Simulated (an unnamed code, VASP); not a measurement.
# SmS in two plane-wave programs

One calculation is typed for both programs; each brings its own data sets and cutoff. How far apart do they land? The cell comes out of the VASP series on this material, whose earlier steps may have relaxed, scaled or displaced it; both programs get it as it stands.

Main program and level: unnamed code; plane waves, with VASP 6.6.1 beside it; relaxation of cell and atoms at r2SCAN, DFT+U.

In doubt: a part-filled 4f shell, where there is one, can sit in one of many states, so energies may not be the lowest and differences between runs may mislead; derivatives with an open 4f shell can jump between states, which bears on forces and vibrations.

### Step 1. The structure

Symmetry: Fm-3m, No. 225, cubic system. Conventional cell: a = 5.850 Å, b = 5.850 Å, c = 5.850 Å, α = 90.00°, β = 90.00°, γ = 90.00°. Sm has 6 S at 2.92 Å nearest. Nearest to S lie 6 Sm at 2.92 Å. Farther neighbours and most contacts between anions are not listed.

Coordinates:

```xyz
2
Lattice="0.0000 2.9248 2.9248 2.9248 0.0000 2.9248 2.9248 2.9248 0.0000" Properties=species:S:1:pos:R:3 pbc="T T T"
Sm    2.9248    2.9248    2.9248
S     0.0000    0.0000    0.0000
```

### Step 2. VASP: relaxation of cell and atoms, r2SCAN, DFT+U

The relaxed volume is the usual yardstick between codes: its relative difference is about their pressure difference at one cell divided by the bulk modulus.

Lines of VASP's logs that name or quote its potential files are left out.

Input file INCAR:

```
SYSTEM = SmS
PREC = Accurate
ENCUT = 450
EDIFF = 1E-06
NELM = 150
ISMEAR = 0
SIGMA = 0.05
LREAL = .FALSE.
ALGO = Normal
METAGGA = R2SCAN
LASPH = .TRUE.
NBANDS = 18
ISPIN = 2
MAGMOM = 5 0
LDAU = .TRUE.
LDAUTYPE = 2
LDAUL = 3 -1
LDAUU = 6 0
LDAUJ = 0 0
LDAUPRINT = 1
LMAXMIX = 6
AMIX = 0.2
BMIX = 1E-04
AMIX_MAG = 0.8
BMIX_MAG = 1E-04
LORBIT = 11
LWAVE = .FALSE.
LCHARG = .FALSE.
KPAR = 2
IBRION = 2
NSW = 60
ISIF = 3
EDIFFG = -0.01
```

Input file POSCAR:

```
SmS
1.0
    0.0000000000      2.9248331340      2.9248331340
    2.9248331340      0.0000000000      2.9248331340
    2.9248331340      2.9248331340      0.0000000000
Sm S
1 1
Direct
    0.5000000000      0.5000000000      0.5000000000
    0.0000000000      0.0000000000      0.0000000000
```

Input file KPOINTS:

```
Automatic mesh
0
Gamma
7 7 7
0 0 0
```

The projector-augmented-wave data sets are Sm and S (PBE family, release 64).

The run is started by

```console
> mpirun -np 2 vasp_std
```

Numbers of over 12 decimals in the logs are rounded to 6 here.

What it wrote:

```text
[banner, memory and clock lines left out]
running    2 mpi-ranks, on    1 nodes
 distrk:  each k-point on    1 cores,    2 groups
 distr:  one band on    1 cores,    1 groups

 POSCAR found type information on POSCAR SmS
 POSCAR found :  2 types and       2 ions
|                                                                             |
|               ----> ADVICE to this user running VASP <----                  |
|                                                                             |
|     You enforced a specific xc type in the INCAR file but a different       |
|     [... a line on the potential file left out ...]
|     I HOPE YOU KNOW WHAT YOU ARE DOING!                                     |
|                                                                             |

 LDA part: xc-table for (None), standard interpolation
 POSCAR, INCAR and KPOINTS ok, starting setup
 FFT: planning ... GRIDC
 FFT: planning ... GRID_SOFT
 FFT: planning ... GRID
 WAVECAR not read
 entering main loop
       N       E                     dE             d eps       ncg     rms          rms(c)
DAV:   1     0.113358008982E+03    0.11336E+03   -0.78013E+03  1808   0.403E+03
DAV:   2    -0.223439839546E+02   -0.13570E+03   -0.12502E+03  1910   0.351E+02
DAV:   3    -0.435032224626E+02   -0.21159E+02   -0.20802E+02  2548   0.156E+02
DAV:   4    -0.455534012563E+02   -0.20502E+01   -0.19957E+01  2742   0.358E+01
DAV:   5    -0.458205763527E+02   -0.26718E+00   -0.26522E+00  2560   0.106E+01    0.878E+01
DAV:   6    -0.470074334406E+02   -0.11869E+01   -0.42475E+01  1952   0.125E+02    0.430E+01
DAV:   7    -0.460179323939E+02    0.98950E+00   -0.99244E+00  2232   0.875E+01    0.369E+01
DAV:   8    -0.461831932870E+02   -0.16526E+00   -0.83488E-01  2708   0.135E+01    0.236E+01
DAV:   9    -0.465345346365E+02   -0.35134E+00   -0.18088E+00  2670   0.186E+01    0.144E+01
DAV:  10    -0.467192776891E+02   -0.18474E+00   -0.10508E+00  2550   0.136E+01    0.908E+00
DAV:  11    -0.468744015465E+02   -0.15512E+00   -0.34513E-01  2686   0.117E+01    0.474E+00
DAV:  12    -0.468431617244E+02    0.31240E-01   -0.17408E-01  2332   0.120E+01    0.355E+00
DAV:  13    -0.468983939465E+02   -0.55232E-01   -0.56575E-02  2678   0.273E+00    0.107E+00
DAV:  14    -0.468984183300E+02   -0.24384E-04   -0.13801E-02  2574   0.253E+00    0.963E-01
[...]
DAV:  19    -0.468971861406E+02   -0.11337E-04   -0.13922E-03  2088   0.951E-01    0.199E-01
DAV:  20    -0.468973118009E+02   -0.12566E-03   -0.45527E-04  2374   0.819E-01    0.199E-01
DAV:  21    -0.468973330129E+02   -0.21212E-04   -0.95277E-05  2316   0.660E-02    0.187E-01
DAV:  22    -0.468973361068E+02   -0.30939E-05   -0.81612E-05  2360   0.141E-01    0.137E-01
DAV:  23    -0.468973466459E+02   -0.10539E-04   -0.11610E-05  2438   0.105E-01    0.708E-02
DAV:  24    -0.468973576012E+02   -0.10955E-04   -0.10643E-05  2326   0.938E-02    0.377E-02
DAV:  25    -0.468973593327E+02   -0.17315E-05   -0.41895E-06  1564   0.374E-02    0.205E-02
DAV:  26    -0.468973602766E+02   -0.94381E-06   -0.15001E-06  1624   0.565E-02
   1 F= -.46897360E+02 E0= -.46894355E+02  d E =-.468974E+02  mag=     5.8744
[...]
2 F= -.46897356E+02 E0= -.46894385E+02  d E =0.395804E-05  mag=     5.8722
[...]
3 F= -.46897048E+02 E0= -.46894198E+02  d E =0.312324E-03  mag=     5.8680
 curvature:  -2.74 expect dE=-0.368E-02 dE for cont linesearch -0.368E-02
 ZBRENT: interpolating
 opt :   1.3934  next Energy=   -46.897363 (dE=-0.280E-05)
 bond charge predicted
       N       E                     dE             d eps       ncg     rms          rms(c)
DAV:   1    -0.469150612761E+02   -0.18014E-01   -0.11077E-01  2250   0.630E+00    0.192E+00
DAV:   2    -0.468926676021E+02    0.22394E-01   -0.10498E-01  1940   0.115E+01    0.119E+00
DAV:   3    -0.468976241188E+02   -0.49565E-02   -0.57371E-03  2630   0.114E+00    0.615E-01
DAV:   4    -0.468974797681E+02    0.14435E-03   -0.37062E-03  2042   0.218E+00    0.204E-01
DAV:   5    -0.468974025969E+02    0.77171E-04   -0.71468E-04  2598   0.616E-01    0.121E-01
DAV:   6    -0.468973402449E+02    0.62352E-04   -0.27085E-04  2660   0.179E-01    0.857E-02
DAV:   7    -0.468973400247E+02    0.22019E-06   -0.59541E-05  2698   0.105E-01    0.679E-02
DAV:   8    -0.468973361810E+02    0.38437E-05   -0.94237E-05  2694   0.152E-01    0.889E-02
DAV:   9    -0.468973384313E+02   -0.22503E-05   -0.10839E-05  2522   0.628E-02    0.638E-02
DAV:  10    -0.468973428075E+02   -0.43762E-05   -0.12073E-05  2616   0.845E-02    0.379E-02
DAV:  11    -0.468973425616E+02    0.24589E-06   -0.22306E-06  1746   0.482E-02
   4 F= -.46897343E+02 E0= -.46894390E+02  d E =0.177150E-04  mag=     5.8722
 curvature:  -0.01 expect dE=-0.154E-07 dE for cont linesearch -0.154E-07
 trial: gam= 0.00000 g(F)=  0.137E-58 g(S)=  0.306E-05 ort =-0.109E-04 (trialstep = 0.108E+01)
 search vector abs. value=  0.306E-05
 reached required accuracy - stopping structural energy minimisation
```

OUTCAR, selected parts (step 2):

```text
ion  position               nearest neighbor table
   1  0.500  0.500  0.500-   2 2.92   2 2.92   2 2.92   2 2.92   2 2.92   2 2.92
   2  0.000  0.000  0.000-   1 2.92   1 2.92   1 2.92   1 2.92   1 2.92   1 2.92

  LATTYP: Found a face centered cubic cell.
 ALAT       =     5.8496662680

 Subroutine GETGRP returns: Found 48 space group operations
 (whereof 48 operations were pure point group operations)

The static configuration has the point symmetry O_h .

 Found     20 irreducible k-points:

   k-points           NKPTS =     20   k-points in BZ     NKDIM =     20   number of bands    NBANDS=     18

   dimension x,y,z NGX =    30 NGY =   30 NGZ =   30
   dimension x,y,z NGXF=    60 NGYF=   60 NGZF=   60

   ENCUT  =  450.0 eV  33.07 Ry    5.75 a.u.   7.15  7.15  7.15*2*pi/ulx,y,z

   NELECT =      22.0000    total number of electrons

 k-points in reciprocal lattice and weights: Automatic mesh
   0.00000000  0.00000000  0.00000000       0.003
   0.14285714  0.00000000  0.00000000       0.023
   0.28571429  0.00000000  0.00000000       0.023
   0.42857143  0.00000000  0.00000000       0.023
   0.14285714  0.14285714  0.00000000       0.017
   0.28571429  0.14285714  0.00000000       0.070
   0.42857143  0.14285714  0.00000000       0.070
  -0.42857143  0.14285714  0.00000000       0.070
  -0.28571429  0.14285714  0.00000000       0.070
[...]
-0.42857143  0.42857143  0.14285714       0.070
  -0.28571429  0.42857143  0.14285714       0.070

atom =   1  type =  1  l = 3

 onsite density matrix

spin component  1

  0.8190  0.0000  0.2100  0.0000 -0.0000 -0.0000  0.0000
  0.0000  0.9831  0.0000  0.0000  0.0000  0.0000 -0.0000
  0.2100  0.0000  0.7106 -0.0000 -0.0000  0.0000 -0.0000
  0.0000  0.0000 -0.0000  0.9817  0.0000 -0.0000 -0.0000
 -0.0000  0.0000 -0.0000  0.0000  0.7106 -0.0000 -0.2100
 -0.0000  0.0000  0.0000 -0.0000 -0.0000  0.5479 -0.0000
  0.0000 -0.0000 -0.0000 -0.0000 -0.2100 -0.0000  0.8190

spin component  2

  0.0024  0.0000  0.0011 -0.0000 -0.0000  0.0000  0.0000
  0.0000  0.0001 -0.0000  0.0000 -0.0000  0.0000  0.0000
  0.0011 -0.0000  0.0018 -0.0000 -0.0000 -0.0000  0.0000
 -0.0000  0.0000 -0.0000  0.0033 -0.0000 -0.0000  0.0000
 -0.0000 -0.0000 -0.0000 -0.0000  0.0018 -0.0000 -0.0011
  0.0000  0.0000 -0.0000 -0.0000 -0.0000  0.0009 -0.0000
  0.0000  0.0000  0.0000  0.0000 -0.0011 -0.0000  0.0024

 occupancies and eigenvectors

  o =  0.0001  v =  0.0000  0.0000  0.0000  0.0000  0.0000  0.0000  0.0000  0.0000 -1.0000 -0.0000 -0.0000  0.0000  0.0000  0.0000      0.0000  0.0000  0.0000  0.0000  0.0000  0.0000  0.0000  0.0000  0.0000  0.0000  0.0000  0.0000  0.0000  0.0000
  o =  0.0009  v =  0.0000  0.0000  0.0000  0.0000  0.0000  0.0000  0.0000  0.0096 -0.0000 -0.0124 -0.0000 -0.7905 -0.0044 -0.6123      0.0000  0.0000  0.0000  0.0000  0.0000  0.0000  0.0000  0.0000  0.0000  0.0000  0.0000  0.0000  0.0000  0.0000
  o =  0.0009  v =  0.0000  0.0000  0.0000  0.0000  0.0000  0.0000  0.0000 -0.6123 -0.0000  0.7904  0.0000 -0.0124  0.0122 -0.0096      0.0000  0.0000  0.0000  0.0000  0.0000  0.0000  0.0000  0.0000  0.0000  0.0000  0.0000  0.0000  0.0000  0.0000
  o =  0.0009  v =  0.0000  0.0000  0.0000  0.0000  0.0000  0.0000  0.0000  0.0075  0.0000 -0.0097  0.0000 -0.0033  0.9999 -0.0026      0.0000  0.0000  0.0000  0.0000  0.0000  0.0000  0.0000  0.0000  0.0000  0.0000  0.0000  0.0000  0.0000  0.0000
  o =  0.0033  v =  0.0000  0.0000  0.0000  0.0000  0.0000  0.0000  0.0000  0.0011 -0.0000  0.0009  1.0000  0.0013 -0.0000 -0.0016      0.0000  0.0000  0.0000  0.0000  0.0000  0.0000  0.0000  0.0000  0.0000  0.0000  0.0000  0.0000  0.0000  0.0000
  o =  0.0033  v =  0.0000  0.0000  0.0000  0.0000  0.0000  0.0000  0.0000  0.0510 -0.0000  0.0395 -0.0022  0.6111 -0.0000 -0.7889      0.0000  0.0000  0.0000  0.0000  0.0000  0.0000  0.0000  0.0000  0.0000  0.0000  0.0000  0.0000  0.0000  0.0000
  o =  0.0033  v =  0.0000  0.0000  0.0000  0.0000  0.0000  0.0000  0.0000 -0.7889  0.0000 -0.6111  0.0013  0.0395  0.0000 -0.0510      0.0000  0.0000  0.0000  0.0000  0.0000  0.0000  0.0000  0.0000  0.0000  0.0000  0.0000  0.0000  0.0000  0.0000
  o =  0.5479  v = -0.6124  0.0000  0.7906  0.0000 -0.0000 -0.0000  0.0000  0.0000  0.0000  0.0000  0.0000  0.0000  0.0000  0.0000      0.0000  0.0000  0.0000  0.0000  0.0000  0.0000  0.0000  0.0000  0.0000  0.0000  0.0000  0.0000  0.0000  0.0000
  o =  0.5479  v =  0.0000 -0.0000  0.0000  0.0000 -0.3979  0.8641 -0.3082  0.0000  0.0000  0.0000  0.0000  0.0000  0.0000  0.0000      0.0000  0.0000  0.0000  0.0000  0.0000  0.0000  0.0000  0.0000  0.0000  0.0000  0.0000  0.0000  0.0000  0.0000
  o =  0.5479  v =  0.0000 -0.0000 -0.0000 -0.0000 -0.6832 -0.5033 -0.5292  0.0000  0.0000  0.0000  0.0000  0.0000  0.0000  0.0000      0.0000  0.0000  0.0000  0.0000  0.0000  0.0000  0.0000  0.0000  0.0000  0.0000  0.0000  0.0000  0.0000  0.0000
  o =  0.9817  v =  0.0000  0.0000 -0.0000  0.3020 -0.5838 -0.0000  0.7537  0.0000  0.0000  0.0000  0.0000  0.0000  0.0000  0.0000      0.0000  0.0000  0.0000  0.0000  0.0000  0.0000  0.0000  0.0000  0.0000  0.0000  0.0000  0.0000  0.0000  0.0000
  o =  0.9817  v =  0.0000  0.0000 -0.0000  0.9533  0.1849 -0.0000 -0.2387  0.0000  0.0000  0.0000  0.0000  0.0000  0.0000  0.0000      0.0000  0.0000  0.0000  0.0000  0.0000  0.0000  0.0000  0.0000  0.0000  0.0000  0.0000  0.0000  0.0000  0.0000
  o =  0.9817  v = -0.7906  0.0000 -0.6124 -0.0000  0.0000  0.0000 -0.0000  0.0000  0.0000  0.0000  0.0000  0.0000  0.0000  0.0000      0.0000  0.0000  0.0000  0.0000  0.0000  0.0000  0.0000  0.0000  0.0000  0.0000  0.0000  0.0000  0.0000  0.0000
  o =  0.9831  v =  0.0000  1.0000 -0.0000 -0.0000  0.0000  0.0000 -0.0000  0.0000  0.0000  0.0000  0.0000  0.0000  0.0000  0.0000      0.0000  0.0000  0.0000  0.0000  0.0000  0.0000  0.0000  0.0000  0.0000  0.0000  0.0000  0.0000  0.0000  0.0000

 average (electrostatic) potential at core
       1 -45.4271       2 -90.1313

 E-fermi :   5.1019

 spin component 1
 k-point     1 :       0.0000    0.0000    0.0000
  band No.  band energies     occupation
    ...
      8       0.7842      1.00000
      9       1.0166      1.00000
     10       2.7920      1.00000
     11       2.7920      1.00000
     12       2.7920      1.00000
     13       5.1725      0.02292
     14       5.1729      0.02227
     15       5.1729      0.02227
     16       5.8487      0.00000
     17       5.8487      0.00000
    ...

 k-point     2 :       0.1429    0.0000    0.0000
  band No.  band energies     occupation
    ...
     10       2.2073      1.00000
     11       2.3815      1.00000
     12       2.3815      1.00000
     13       5.0998      0.52353
     14       5.1000      0.52056
     15       5.1739      0.02078
     16       6.0188      0.00000
     17       6.2849      0.00000
     18       6.2850      0.00000

 k-point     3 :       0.2857    0.0000    0.0000
  band No.  band energies     occupation
    ...
     10       1.6717      1.00000
     11       1.7971      1.00000
     12       1.7971      1.00000
     13       5.0274      0.98235
     14       5.0277      0.98203
     15       5.1765      0.01733
     16       6.5126      0.00000
     17       7.2991      0.00000
     18       7.2992      0.00000

 k-point     4 :       0.4286    0.0000    0.0000
  band No.  band energies     occupation
    ...
     10       1.5058      1.00000
     11       1.5185      1.00000
     12       1.5186      1.00000
     13       4.9981      0.99833
     14       4.9984      0.99829
     15       5.1787      0.01487
     16       7.5526      0.00000
     17       8.4850      0.00000
     18       8.4851      0.00000

 k-point     5 :       0.1429    0.1429    0.0000
  band No.  band energies     occupation
    ...
      8       0.7939      1.00000
      9       1.0296      1.00000
     10       1.9330      1.00000
     11       2.5249      1.00000
     12       2.5249      1.00000
     13       5.1361      0.16606
     14       5.1361      0.16604
     15       5.1369      0.16081
     16       5.3320      0.00000
     17       6.8166      0.00000
    ...

 k-point     6 :       0.2857    0.1429    0.0000
  band No.  band energies     occupation
    ...
     10       1.6389      1.00000
     11       2.0030      1.00000
     12       2.0980      1.00000
     13       5.0023      0.99756
     14       5.0625      0.86692
     15       5.1627      0.04262
     16       5.5093      0.00000
     17       7.5393      0.00000
     18       7.6435      0.00000

  Total        0.0065026      0.0065026      0.0065026     -0.0000000     -0.0000000      0.0000000
  in kB        0.2086783      0.2086783      0.2086783     -0.0000000     -0.0000000      0.0000000
  external PRESSURE =       0.2086783 kB  Pullay stress =       0.0000000 kB

  energy-cutoff  :      450.00
  volume of cell :       49.93
      direct lattice vectors                 reciprocal lattice vectors
    -0.000000000  2.922560100  2.922560100    -0.171082880  0.171082880  0.171082880
     2.922560100  0.000000000  2.922560100     0.171082880 -0.171082880  0.171082880
     2.922560100  2.922560100  0.000000000     0.171082880  0.171082880 -0.171082880

 POSITION                                       TOTAL-FORCE (eV/Angst)
 -----------------------------------------------------------------------------------
      2.92256      2.92256      2.92256         0.000000      0.000000      0.000000
      0.00000      0.00000      0.00000        -0.000000     -0.000000     -0.000000
 -----------------------------------------------------------------------------------
    total drift:                                0.000000     -0.000000      0.000000

  FREE ENERGIE OF THE ION-ELECTRON SYSTEM (eV)
  ---------------------------------------------------
  free  energy   TOTEN  =       -46.8973425616 eV

  energy  without entropy=      -46.8914368771  energy(sigma->0) =      -46.89438972

 reached required accuracy - stopping structural energy minimisation

 total charge
# of ion       s       p       d       f       tot
--------------------------------------------------
    1        2.037   5.729   0.354   5.577  13.696
    2        1.307   2.481   0.000   0.000   3.787
--------------------------------------------------
tot          3.343   8.210   0.354   5.577  17.484

 magnetization (x)
# of ion       s       p       d       f       tot
--------------------------------------------------
    1       -0.033  -0.163   0.097   5.553   5.454
    2       -0.009  -0.074   0.000   0.000  -0.083
--------------------------------------------------
tot         -0.042  -0.236   0.097   5.553   5.371

[... 6 further parts left out ...]
```

CONTCAR:

```
SmS
   1.00000000000000
    -0.0000000000000000    2.9225601002238624    2.9225601002238624
     2.9225601002238624    0.0000000000000000    2.9225601002238624
     2.9225601002238624    2.9225601002238624    0.0000000000000000
  Sm              S
     1     1
Direct
     0.5000000000000000    0.5000000000000000    0.5000000000000000
     0.0000000000000000    0.0000000000000000    0.0000000000000000
```

The cell holds one magnetic atom, so no antiferromagnetic order fits into it. DFT+U on an f shell has many metastable occupations, and no search among them was made.

[end of part 1 of 2]

[Lines on the potential files, build, host, timing and source positions are cut from VASP's logs without a mark.]

[Logs are printed without paths, hosts, clocks, repeated set-up lines and the standing remarks that a program may print on its own settings, such as how far it seeks lower states.]

[Hosts, paths, dates, database ids (printed as entryN), source tags and the programs' standing remarks are cut or masked in the printed files.]
